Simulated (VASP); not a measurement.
# HfNi2 (Fd-3m) in VASP: notebook

Runs on HfNi2. Level: r2SCAN. Tasks: single point.

Everything below comes from runs of VASP 6.6.1. Logs are shortened: lines on timing, memory, paths and dates and some standing lists are left out, and cuts for length are marked.

## 1. The cell of the first run

The structure is cubic, space group Fd-3m (No. 227). The conventional cell has a = 6.725 Å, b = 6.725 Å, c = 6.725 Å, α = 90.00°, β = 90.00°, γ = 90.00°. Hf (site symmetry -43m) has 12 Ni at 2.79 Å and 4 Hf at 2.91 Å within 3.7 Å. Within 3.1 Å of Ni (site symmetry -3m) lie 6 Ni at 2.38 Å and 6 Hf at 2.79 Å.

## 2. Single point, r2SCAN (12.67 Å³/atom)

File POSCAR:

```
HfNi2
1.0
    0.0000000000      3.3622703925      3.3622703925
    3.3622703925      0.0000000000      3.3622703925
    3.3622703925      3.3622703925      0.0000000000
Hf Ni
2 4
Direct
    0.5000000000      0.5000000000      0.5000000000
    0.7500000000      0.7500000000      0.7500000000
    0.1250000000      0.1250000000      0.1250000000
    0.6250000000      0.1250000000      0.1250000000
    0.1250000000      0.1250000000      0.6250000000
    0.1250000000      0.6250000000      0.1250000000
```

File INCAR.step1:

```
  PREC = Accurate
  ENCUT = 520
  ISMEAR = 0
  SIGMA = 0.1
  LREAL = False
  LASPH = True
  NELM = 100
  NBANDS = 39
  GGA = PE
  ALGO = Normal
  EDIFF = 1E-4
  LWAVE = True
  LCHARG = False
```

File INCAR.step2:

```
  PREC = Accurate
  ENCUT = 520
  EDIFF = 1E-6
  ISMEAR = 0
  SIGMA = 0.1
  LREAL = False
  LASPH = True
  NELM = 100
  ALGO = Normal
  ISIF = 2
  LWAVE = False
  LCHARG = False
  METAGGA = R2SCAN
  LMIXTAU = True
  NBANDS = 39
  ISTART = 1
```

File KPOINTS:

```
regular mesh
0
Gamma
  10 10 10
```

Potentials or basis: VASP PAW PBE potentials, release 64 (Hf_pv, Ni).

Launch:

```sh
$ cat potpaw_PBE.64/Hf_pv/POTCAR potpaw_PBE.64/Ni/POTCAR > POTCAR
$ cp INCAR.step1 INCAR
$ mpirun -np 1 vasp_std > vasp.out
$ cp INCAR.step2 INCAR
$ mpirun -np 1 vasp_std > vasp.out
```

OUTCAR:

```text
PREC = Accurate
   ENCUT = 520
   EDIFF = 1E-6
   ISMEAR = 0
   LREAL = False
   LASPH = True
   NELM = 100
   ISIF = 2
   METAGGA = R2SCAN
   ISTART = 1

 ion  position               nearest neighbor table
   1  0.500  0.500  0.500-   4 2.79   5 2.79   6 2.79   3 2.79   3 2.79   3 2.79   6 2.79   4 2.79
                             6 2.79   5 2.79   4 2.79   5 2.79   2 2.91   2 2.91   2 2.91   2 2.91
   2  0.750  0.750  0.750-   4 2.79   5 2.79   6 2.79   3 2.79   3 2.79   3 2.79   4 2.79   4 2.79
                             5 2.79   6 2.79   5 2.79   6 2.79   1 2.91   1 2.91   1 2.91   1 2.91
   3  0.125  0.125  0.125-   4 2.38   5 2.38   6 2.38   5 2.38   6 2.38   4 2.38   1 2.79   2 2.79
                             1 2.79   2 2.79   1 2.79   2 2.79
   4  0.625  0.125  0.125-   3 2.38   5 2.38   6 2.38   3 2.38   5 2.38   6 2.38   1 2.79   2 2.79
                             2 2.79   1 2.79   2 2.79   1 2.79
   5  0.125  0.125  0.625-   3 2.38   3 2.38   4 2.38   6 2.38   6 2.38   4 2.38   1 2.79   2 2.79
                             1 2.79   2 2.79   1 2.79   2 2.79
   6  0.125  0.625  0.125-   3 2.38   5 2.38   3 2.38   4 2.38   5 2.38   4 2.38   1 2.79   2 2.79
                             1 2.79   2 2.79   1 2.79   2 2.79

  LATTYP: Found a face centered cubic cell.
 ALAT       =     6.7245407850

  Lattice vectors:

 A1 = (   0.0000000000,   3.3622703925,   3.3622703925)
 A2 = (   3.3622703925,   0.0000000000,   3.3622703925)
 A3 = (   3.3622703925,   3.3622703925,   0.0000000000)

Analysis of symmetry for initial positions (statically):
=====================================================================
 Subroutine PRICEL returns:
 Original cell was already a primitive cell.

 Routine SETGRP: Setting up the symmetry group for a
 face centered cubic supercell.

 Subroutine GETGRP returns: Found 48 space group operations
 (whereof 24 operations were pure point group operations)
 out of a pool of 48 trial point group operations.

The static configuration has the point symmetry T_d .
 The point group associated with its full space group is O_h .

Analysis of symmetry for dynamics (positions and initial velocities):
=====================================================================
 Subroutine PRICEL returns:
 Original cell was already a primitive cell.

 Routine SETGRP: Setting up the symmetry group for a
 face centered cubic supercell.

 Subroutine GETGRP returns: Found 48 space group operations
 (whereof 24 operations were pure point group operations)
 out of a pool of 48 trial point group operations.

The dynamic configuration has the point symmetry T_d .
 The point group associated with its full space group is O_h .

 Subroutine INISYM returns: Found 48 space group operations
 (whereof 24 operations are pure point group operations),
 and found     1 'primitive' translations

----------------------------------------------------------------------------------------

                                     Primitive cell

  volume of cell :      76.0200

  direct lattice vectors                    reciprocal lattice vectors
     0.000000000  3.362270393  3.362270393    -0.148709039  0.148709039  0.148709039
     3.362270393  0.000000000  3.362270393     0.148709039 -0.148709039  0.148709039
     3.362270393  3.362270393  0.000000000     0.148709039  0.148709039 -0.148709039

  length of vectors
     4.754968389  4.754968389  4.754968389     0.257571612  0.257571612  0.257571612

  position of ions in fractional coordinates (direct lattice)
     0.500000000  0.500000000  0.500000000
     0.750000000  0.750000000  0.750000000
     0.125000000  0.125000000  0.125000000
     0.625000000  0.125000000  0.125000000
     0.125000000  0.125000000  0.625000000
     0.125000000  0.625000000  0.125000000

  ion indices of the primitive-cell ions
   primitive index   ion index
                 1           1
                 2           2
                 3           3
                 4           4
                 5           5
                 6           6

----------------------------------------------------------------------------------------

 KPOINTS: regular mesh

Automatic generation of k-mesh.
 Grid dimensions read from file:
 generate k-points for:   10   10   10

 Generating k-lattice:

  Cartesian coordinates                     Fractional coordinates (reciprocal lattice)
    -0.014870904  0.014870904  0.014870904     0.100000000  0.000000000  0.000000000
     0.014870904 -0.014870904  0.014870904     0.000000000  0.100000000  0.000000000
     0.014870904  0.014870904 -0.014870904     0.000000000  0.000000000  0.100000000

  Length of vectors
     0.025757161  0.025757161  0.025757161

  Shift w.r.t. Gamma in fractional coordinates (k-lattice)
     0.000000000  0.000000000  0.000000000

 Subroutine IBZKPT returns following result:
 ===========================================

 Found     47 irreducible k-points:

 Following reciprocal coordinates:
[... 53 lines left out ...]
   LORBIT       =      0    0 simple, 1 ext, 2 COOP (PROOUT), +10 PAW based schemes
   METAGGA = R2SCAN    functional components
   LHFCALC =     F    Hartree Fock is set to
   AEXX    =    0.0000 exact exchange contribution
   IVDW    =     0    specifies the selected vdW correction
   LEPSILON=     F    determine dielectric tensor
   LRPA    =     F    only Hartree local field effects (RPA)
 non-spin polarized calculation
 Gauss-broadening in eV      SIGMA  =   0.10
  energy-cutoff  :      520.00
  volume of cell :       76.02
 maximum number of plane-waves:      2085
   NGX = 17   NGY = 17   NGZ = 17

 number of electron      60.0000018 magnetization

 Free energy of the ion-electron system (eV)
  ---------------------------------------------------
  ext. energy  EPLUGINS =         0.00000000
  ---------------------------------------------------
  free energy    TOTEN  =      -140.70643947 eV

  energy without entropy =     -140.68854644  energy(sigma->0) =     -140.69749295

 E-fermi :   8.7006     XC(G=0): -14.2350

 val. band max:        8.6985218106   @ k =   0.4000   0.0000   0.0000
 cond. band min:       8.7037642001   @ k =   0.2000   0.2000   0.0000
 fundamental gap:      0.0052423895
 Fermi energy:         8.7006305279

 k-point     1 :       0.0000    0.0000    0.0000
  band No.  band energies     occupation
      1     -23.3963      2.00000
      2     -23.3963      2.00000
      3     -23.3963      2.00000
      4     -22.9235      2.00000
      5     -22.9235      2.00000
      6     -22.9235      2.00000
[... 31 lines left out ...]
     38      14.2280      0.00000
     39      15.9187      0.00000

 k-point     2 :       0.1000    0.0000    0.0000
  band No.  band energies     occupation
      1     -23.4018      2.00000
      2     -23.4018      2.00000
      3     -23.3958      2.00000
      4     -22.9258      2.00000
      5     -22.9177      2.00000
      6     -22.9177      2.00000
[... 31 lines left out ...]
     38      14.1456      0.00000
     39      16.1802      0.00000

 k-point     3 :       0.2000    0.0000    0.0000
  band No.  band energies     occupation
      1     -23.4157      2.00000
      2     -23.4157      2.00000
      3     -23.3959      2.00000
      4     -22.9303      2.00000
      5     -22.9030      2.00000
      6     -22.9030      2.00000
[... 31 lines left out ...]
     38      13.9462      0.00000
     39      15.5419      0.00000

 k-point     4 :       0.3000    0.0000    0.0000
  band No.  band energies     occupation
      1     -23.4318      2.00000
      2     -23.4318      2.00000
      3     -23.3989      2.00000
      4     -22.9327      2.00000
      5     -22.8859      2.00000
      6     -22.8859      2.00000
[... 31 lines left out ...]
     38      13.7230      0.00000
     39      14.6151      0.00000
[... 754 lines left out ...]
     38      14.0818      0.00000
     39      14.7657      0.00000

 k-point    23 :       0.3000    0.3000    0.0000
  band No.  band energies     occupation
      1     -23.4726      2.00000
      2     -23.4726      2.00000
      3     -23.3010      2.00000
      4     -23.0332      2.00000
      5     -22.8451      2.00000
      6     -22.8451      2.00000
[... 31 lines left out ...]
     38      13.7852      0.00000
     39      14.5852      0.00000

 k-point    24 :       0.4000    0.3000    0.0000
  band No.  band energies     occupation
      1     -23.4903      2.00000
      2     -23.4847      2.00000
      3     -23.2737      2.00000
      4     -23.0621      2.00000
      5     -22.8324      2.00000
      6     -22.8283      2.00000
[... 31 lines left out ...]
     38      13.5769      0.00000
     39      14.0417      0.00000

 [... further k-points ...]

------------------------ aborting loop because EDIFF is reached ----------------------------------------

  FORCE on cell =-STRESS in cart. coord.  units (eV):
  Direction    XX          YY          ZZ          XY          YZ          ZX
  --------------------------------------------------------------------------------------
  -------------------------------------------------------------------------------------
  Total        6.1392188      6.1392188      6.1392188      0.0000000      0.0000000     -0.0000000
  in kB      129.3885342    129.3885342    129.3885342      0.0000000      0.0000000     -0.0000000
  external PRESSURE =     129.3885342 kB  Pullay stress =       0.0000000 kB

 VOLUME and BASIS-vectors are now :
 -----------------------------------------------------------------------------
  energy-cutoff  :      520.00
  volume of cell :       76.02
      direct lattice vectors                 reciprocal lattice vectors
     0.000000000  3.362270393  3.362270393    -0.148709039  0.148709039  0.148709039
     3.362270393  0.000000000  3.362270393     0.148709039 -0.148709039  0.148709039
     3.362270393  3.362270393  0.000000000     0.148709039  0.148709039 -0.148709039

 POSITION                                       TOTAL-FORCE (eV/Angst)
 -----------------------------------------------------------------------------------
      3.36227      3.36227      3.36227         0.000000      0.000000      0.000000
      5.04341      5.04341      5.04341        -0.000000     -0.000000     -0.000000
      0.84057      0.84057      0.84057        -0.000000     -0.000000     -0.000000
      0.84057      2.52170      2.52170        -0.000000     -0.000000     -0.000000
      2.52170      2.52170      0.84057        -0.000000     -0.000000     -0.000000
      2.52170      0.84057      2.52170        -0.000000     -0.000000     -0.000000
 -----------------------------------------------------------------------------------
    total drift:                                0.000000      0.000000      0.000000

  FREE ENERGIE OF THE ION-ELECTRON SYSTEM (eV)
  ---------------------------------------------------
  free  energy   TOTEN  =      -140.7064394723 eV

  energy  without entropy=     -140.6885464367  energy(sigma->0) =     -140.69749295
```

Wall time 20 min (1 thread of Intel Xeon 8259CL, shared host); peak memory 0.29 GiB.

What came out:

```
Free energy            : -140.7064 eV
Pressure               : 12.9 GPa
Band gap on the k mesh : zero (bands 30 and 31 overlap by 0.41 eV)
```

Levels at points of the mesh, in eV from the Fermi level:
```
           k point  band 28  band 29  band 30  band 31  band 32  band 33
(0.00, 0.00, 0.00)    -1.11    -1.11    -0.24    -0.24    -0.24     0.52
(0.50, 0.00, 0.00)    -0.24    -0.02    -0.02     0.27     0.75     0.75
(0.50, 0.50, 0.00)    -1.42    -0.83    -0.83     0.99     0.99     1.46
```

Caveat: the cell stands under pressure; the PAW data sets were made with another functional, which shifts forces and pressure a little; spin-orbit coupling is left out, which moves the levels of the heavy elements. Spin polarisation is off, so any magnetic state and its effect on volume and gap are missing.

[end of part 1 of 2]

The gap in the log of VASP goes by the Fermi energy; the results here count the filled bands.